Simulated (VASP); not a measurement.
# Ag3Sb (P-6m2) in VASP: single point with PBEsol

Aim: the single point of Ag3Sb with PBEsol.

Program: VASP 6.6.1. These are calculated values, not measurements. Logs are shortened: lines on timing, memory, paths and dates and some standing lists are left out, and cuts for length are marked.

### 1 The cell of the first run

The structure is hexagonal, space group P-6m2 (No. 187). The conventional cell has a = 3.143 Å, b = 3.143 Å, c = 9.616 Å, α = 90.00°, β = 90.00°, γ = 120.00°. Ag (site symmetry -6m2) has 12 Ag at 2.90 to 3.14 Å within 3.8 Å. Within 3.8 Å of Ag (site symmetry 3m) lie 9 Ag at 2.90 to 3.14 Å and 3 Sb at 3.12 Å. Within 4.1 Å of Sb (site symmetry -6m2) lie 6 Ag at 3.12 Å and 6 Sb at 3.14 Å.

### 2 Single point, PBEsol

Contents of INCAR:

```
PREC = Accurate
ENCUT = 520
EDIFF = 1E-6
ISMEAR = 0
SIGMA = 0.05
LREAL = F
LASPH = T
NELM = 80
ALGO = Normal
ISIF = 2
LWAVE = F
LCHARG = F
GGA = PS
NBANDS = 27
```

Contents of KPOINTS:

```
Automatic mesh
0
Gamma
  8 8 3
```

Contents of POSCAR:

```
Ag3Sb
1.0
    3.1431920000      0.0000000000      0.0000000000
   -1.5715960000      2.7220840000      0.0000000000
    0.0000000000      0.0000000000      9.6155610000
Ag Sb
3 1
Direct
    0.0000000000      0.0000000000      0.5000000000
    0.3333330000      0.6666670000      0.2644780000
    0.3333330000      0.6666670000      0.7355220000
    0.0000000000      0.0000000000      0.0000000000
```

Potentials or basis: VASP PAW PBE potentials, release 64 (Ag, Sb).

Launch:

```bash
$ cat potpaw_PBE.64/Ag/POTCAR potpaw_PBE.64/Sb/POTCAR > POTCAR
$ mpirun -np 1 vasp_std > vasp.out
```

OUTCAR:

```text
PREC = Accurate
   ENCUT = 520
   EDIFF = 1E-6
   ISMEAR = 0
   LREAL = F
   LASPH = T
   NELM = 80
   ISIF = 2
   GGA = PS

 ion  position               nearest neighbor table
   1  0.000  0.000  0.500-   2 2.90   3 2.90   2 2.90   3 2.90   2 2.90   3 2.90
   2  0.333  0.667  0.264-   1 2.90   1 2.90   1 2.90   4 3.12   4 3.12   4 3.12
   3  0.333  0.667  0.736-   1 2.90   1 2.90   1 2.90   4 3.12   4 3.12   4 3.12
   4  0.000  0.000  0.000-   2 3.12   3 3.12   2 3.12   3 3.12   2 3.12   3 3.12

  LATTYP: Found a hexagonal cell.
 ALAT       =     3.1431920000
 C/A-ratio  =     3.0591707411

  Lattice vectors:

 A1 = (   3.1431920000,   0.0000000000,   0.0000000000)
 A2 = (  -1.5715960000,   2.7220840000,   0.0000000000)
 A3 = (   0.0000000000,   0.0000000000,   9.6155610000)

Analysis of symmetry for initial positions (statically):
=====================================================================
 Subroutine PRICEL returns:
 Original cell was already a primitive cell.

 Routine SETGRP: Setting up the symmetry group for a
 hexagonal supercell.

 Subroutine GETGRP returns: Found 12 space group operations
 (whereof 12 operations were pure point group operations)
 out of a pool of 24 trial point group operations.

The static configuration has the point symmetry D_3h.

Analysis of symmetry for dynamics (positions and initial velocities):
=====================================================================
 Subroutine PRICEL returns:
 Original cell was already a primitive cell.

 Routine SETGRP: Setting up the symmetry group for a
 hexagonal supercell.

 Subroutine GETGRP returns: Found 12 space group operations
 (whereof 12 operations were pure point group operations)
 out of a pool of 24 trial point group operations.

The dynamic configuration has the point symmetry D_3h.

 Subroutine INISYM returns: Found 12 space group operations
 (whereof 12 operations are pure point group operations),
 and found     1 'primitive' translations

----------------------------------------------------------------------------------------

                                     Primitive cell

  volume of cell :      82.2711

  direct lattice vectors                    reciprocal lattice vectors
     3.143192000  0.000000000  0.000000000     0.318147921  0.183682796  0.000000000
    -1.571596000  2.722084000  0.000000000     0.000000000  0.367365592  0.000000000
     0.000000000  0.000000000  9.615561000     0.000000000  0.000000000  0.103998092

  length of vectors
     3.143192000  3.143191895  9.615561000     0.367365580  0.367365592  0.103998092

  position of ions in fractional coordinates (direct lattice)
     0.000000000  0.000000000  0.500000000
     0.333333000  0.666667000  0.264478000
     0.333333000  0.666667000  0.735522000
     0.000000000  0.000000000  0.000000000

  ion indices of the primitive-cell ions
   primitive index   ion index
                 1           1
                 2           2
                 3           3
                 4           4

----------------------------------------------------------------------------------------

 KPOINTS: Automatic mesh

Automatic generation of k-mesh.
 Grid dimensions read from file:
 generate k-points for:    8    8    3

 Generating k-lattice:

  Cartesian coordinates                     Fractional coordinates (reciprocal lattice)
     0.039768490  0.022960349  0.000000000     0.125000000  0.000000000  0.000000000
     0.000000000  0.045920699  0.000000000     0.000000000  0.125000000  0.000000000
     0.000000000  0.000000000  0.034666031     0.000000000  0.000000000  0.333333333

  Length of vectors
     0.045920697  0.045920699  0.034666031

  Shift w.r.t. Gamma in fractional coordinates (k-lattice)
     0.000000000  0.000000000  0.000000000

 Subroutine IBZKPT returns following result:
 ===========================================

 Found     20 irreducible k-points:

 Following reciprocal coordinates:
            Coordinates               Weight
  0.000000  0.000000  0.000000      1.000000
  0.125000 -0.000000  0.000000      6.000000
  0.250000 -0.000000  0.000000      6.000000
  0.375000 -0.000000  0.000000      6.000000
  0.500000 -0.000000  0.000000      3.000000
  0.125000  0.125000  0.000000      6.000000
[... 12 lines left out ...]
  0.250000  0.250000  0.333333     12.000000
  0.375000  0.250000  0.333333     12.000000
   k-points           NKPTS =     20   k-points in BZ     NKDIM =     20   number of bands    NBANDS=     27
   number of dos      NEDOS =    301   number of ions     NIONS =      4
   total plane-waves  NPLWV =  41472
   dimension x,y,z NGX =    24 NGY =   24 NGZ =   72
   dimension x,y,z NGXF=    48 NGYF=   48 NGZF=  144
   ions per type =               3   1
   NGX,Y,Z   is equivalent  to a cutoff of  12.69, 12.69, 12.45 a.u.
   NGXF,Y,Z  is equivalent  to a cutoff of  25.39, 25.39, 24.90 a.u.
 SYSTEM =  unknown system
   PREC   = accura    normal or accurate (medium, high low for compatibility)
   ISTART =      0    job   : 0-new  1-cont  2-samecut
   ICHARG =      2    charge: 1-file 2-atom 10-const
   ISPIN  =      1    spin polarized calculation?
   LNONCOLLINEAR =      F non collinear calculations
   LSORBIT =      F    spin-orbit coupling
   LASPH  =      T    aspherical Exc in radial PAW
   ENCUT  =  520.0 eV  38.22 Ry    6.18 a.u.   5.84  5.84 17.88*2*pi/ulx,y,z
   NELM   =     80;   NELMIN=  2; NELMDL= -5     # of ELM steps
   EDIFF  = 0.1E-05   stopping-criterion for ELM
   LREAL  =      F    real-space projection
   EDIFFG = 0.1E-04   stopping-criterion for IOM
   NSW    =      0    number of steps for IOM
   IBRION =     -1    ionic relax: 0-MD 1-quasi-New 2-CG
   NFREE  =      0    steps in history (QN), initial steepest desc. (CG)
   ISIF   =      2    stress and relaxation
   ISYM   =      2    0-nonsym 1-usesym 2-fastsym
   POTIM  = 0.5000    time-step for ionic-motion
   TEBEG  =    0.0;   TEEND  =   0.0 temperature during run
   PSTRESS=    0.0 pullay stress
   NELECT =      38.0000    total number of electrons
   NUPDOWN=      -1.0000    fix difference up-down
   EMIN   =  10.00;   EMAX   =-10.00  energy-range for DOS
   EFERMI =   0.00;   METHOD = LEGACY
   ISMEAR =     0;   SIGMA  =   0.05  broadening in eV -4-tet -1-fermi 0-gaus
   EFERMI_NEDOS =   21; number of points for ismear=-14 and -15
   IALGO  =     38    algorithm
   IMIX   =      4    mixing-type and parameters
     AMIX     =   0.40;   BMIX     =  1.00
     AMIX_MAG =   1.60;   BMIX_MAG =  1.00
  volume/ion in A,a.u.               =      20.57       138.80
  Fermi-wavevector in a.u.,A,eV,Ry     =   1.265475  2.391402 21.788747  1.601428
  Thomas-Fermi vector in A             =   2.398727
   LORBIT       =      0    0 simple, 1 ext, 2 COOP (PROOUT), +10 PAW based schemes
   GGA     = PS    functional components
   LHFCALC =     F    Hartree Fock is set to
   AEXX    =    0.0000 exact exchange contribution
   IVDW    =     0    specifies the selected vdW correction
   LEPSILON=     F    determine dielectric tensor
   LRPA    =     F    only Hartree local field effects (RPA)
 non-spin polarized calculation
 Gauss-broadening in eV      SIGMA  =   0.05
  energy-cutoff  :      520.00
  volume of cell :       82.27
 maximum number of plane-waves:      2233
 NGX is ok and might be reduce to    24
   NGX = 11   NGY = 11   NGZ = 35

 number of electron      37.9999987 magnetization

 Free energy of the ion-electron system (eV)
  ---------------------------------------------------
  ext. energy  EPLUGINS =         0.00000000
  ---------------------------------------------------
  free energy    TOTEN  =       -13.80236135 eV

  energy without entropy =      -13.79737110  energy(sigma->0) =      -13.79986623

 E-fermi :   7.7280     XC(G=0): -11.4036

 val. band max:        7.7271694498   @ k =   0.2500   0.2500   0.3333
 cond. band min:       7.7506842639   @ k =   0.3750   0.2500   0.0000
 fundamental gap:      0.0235148140
 Fermi energy:         7.7279976664

 k-point     1 :       0.0000    0.0000    0.0000
  band No.  band energies     occupation
      1      -4.9773      2.00000
      2       1.2178      2.00000
      3       1.3845      2.00000
      4       2.0557      2.00000
      5       2.6887      2.00000
      6       3.0877      2.00000
[... 19 lines left out ...]
     26      18.5604      0.00000
     27      18.7180      0.00000

 k-point     2 :       0.1250   -0.0000    0.0000
  band No.  band energies     occupation
      1      -4.6588      2.00000
      2       1.5136      2.00000
      3       1.6898      2.00000
      4       2.2108      2.00000
      5       2.7528      2.00000
      6       3.0338      2.00000
[... 19 lines left out ...]
     26      18.6027      0.00000
     27      19.5652      0.00000

 k-point     3 :       0.2500   -0.0000    0.0000
  band No.  band energies     occupation
      1      -3.7130      2.00000
      2       2.0614      2.00000
      3       2.1492      2.00000
      4       2.4230      2.00000
      5       2.7752      2.00000
      6       2.9649      2.00000
[... 19 lines left out ...]
     26      16.8179      0.00000
     27      17.6796      0.00000

 k-point     4 :       0.3750   -0.0000    0.0000
  band No.  band energies     occupation
      1      -2.2112      2.00000
      2       2.0206      2.00000
      3       2.0762      2.00000
      4       2.2714      2.00000
      5       2.6122      2.00000
      6       2.8394      2.00000
[... 19 lines left out ...]
     26      15.6749      0.00000
     27      16.1186      0.00000
[... 396 lines left out ...]
      4       2.2991      2.00000
      5       2.3732      2.00000
      6       2.6774      2.00000
[... 19 lines left out ...]
     26      14.7740      0.00000
     27      15.9925      0.00000

 k-point    19 :       0.2500    0.2500    0.3333
  band No.  band energies     occupation
      1      -1.3783      2.00000
      2       2.3429      2.00000
      3       2.3615      2.00000
      4       2.5670      2.00000
      5       2.5941      2.00000
      6       2.7950      2.00000
[... 19 lines left out ...]
     26      14.1002      0.00000
     27      15.0730      0.00000

 k-point    20 :       0.3750    0.2500    0.3333
  band No.  band energies     occupation
      1      -0.2900      2.00000
      2       2.0530      2.00000
      3       2.3051      2.00000
      4       2.4312      2.00000
      5       2.6404      2.00000
      6       2.7707      2.00000
[... 19 lines left out ...]
     26      13.4536      0.00000
     27      14.7318      0.00000

------------------------ aborting loop because EDIFF is reached ----------------------------------------

  FORCE on cell =-STRESS in cart. coord.  units (eV):
  Direction    XX          YY          ZZ          XY          YZ          ZX
  --------------------------------------------------------------------------------------
  -------------------------------------------------------------------------------------
  Total       -2.6239713     -2.6239711     -2.7283007      0.0000000      0.0000000      0.0000000
  in kB      -51.1002001    -51.1001956    -53.1319507      0.0000000      0.0000000      0.0000000
  external PRESSURE =     -51.7774488 kB  Pullay stress =       0.0000000 kB

 VOLUME and BASIS-vectors are now :
 -----------------------------------------------------------------------------
  energy-cutoff  :      520.00
  volume of cell :       82.27
      direct lattice vectors                 reciprocal lattice vectors
     3.143192000  0.000000000  0.000000000     0.318147921  0.183682796  0.000000000
    -1.571596000  2.722084000  0.000000000     0.000000000  0.367365592  0.000000000
     0.000000000  0.000000000  9.615561000     0.000000000  0.000000000  0.103998092

 POSITION                                       TOTAL-FORCE (eV/Angst)
 -----------------------------------------------------------------------------------
      0.00000      0.00000      4.80778        -0.000000      0.000000      0.000000
     -0.00000      1.81472      2.54310         0.000000     -0.000000      0.137580
     -0.00000      1.81472      7.07246         0.000000     -0.000000     -0.137580
      0.00000      0.00000      0.00000        -0.000000      0.000000      0.000000
 -----------------------------------------------------------------------------------
    total drift:                                0.000976     -0.000563      0.000000

  FREE ENERGIE OF THE ION-ELECTRON SYSTEM (eV)
  ---------------------------------------------------
  free  energy   TOTEN  =       -13.8023613543 eV

  energy  without entropy=      -13.7973710974  energy(sigma->0) =      -13.79986623
```

It took 32 s on 1 thread of Intel Xeon Platinum 8375C at 2.90GHz (Ice Lake), shared host; peak memory 0.21 GiB.

What came out:

```
Free energy            : -13.8024 eV
Pressure               : -5.2 GPa
Largest force          : 0.138 eV/Å
Band gap on the k mesh : zero (band 19 reaches 7.94 eV, above the bottom of band 20 at 7.07 eV)
```

Forces on the atoms (eV/Å):
```
Ag   0.000  0.000  0.000
Ag   0.000  0.000  0.138
Ag   0.000  0.000 -0.138
Sb   0.000  0.000  0.000
```

Stress tensor (GPa, compression positive):
```
-5.11  0.00  0.00
 0.00 -5.11  0.00
 0.00  0.00 -5.31
```

Levels at points of the mesh, in eV from the Fermi level:
| k point | band 15 | band 16 | band 17 | band 18 | band 19 | band 20 | band 21 | band 22 | band 23 | band 24 |
| --- | --- | --- | --- | --- | --- | --- | --- | --- | --- | --- |
| (0.00, 0.00, 0.00) | -3.60 | -3.60 | -3.22 | -3.22 | -1.71 | 0.38 | 6.19 | 6.19 | 7.53 | 8.87 |
| (0.50, 0.00, 0.00) | -3.15 | -3.09 | -3.09 | -1.14 | 0.10 | 0.88 | 1.24 | 2.49 | 3.74 | 5.01 |

Caveat: the PAW data sets were made with another functional, which shifts forces and pressure a little; spin-orbit coupling is left out, which moves the levels of the heavy elements.
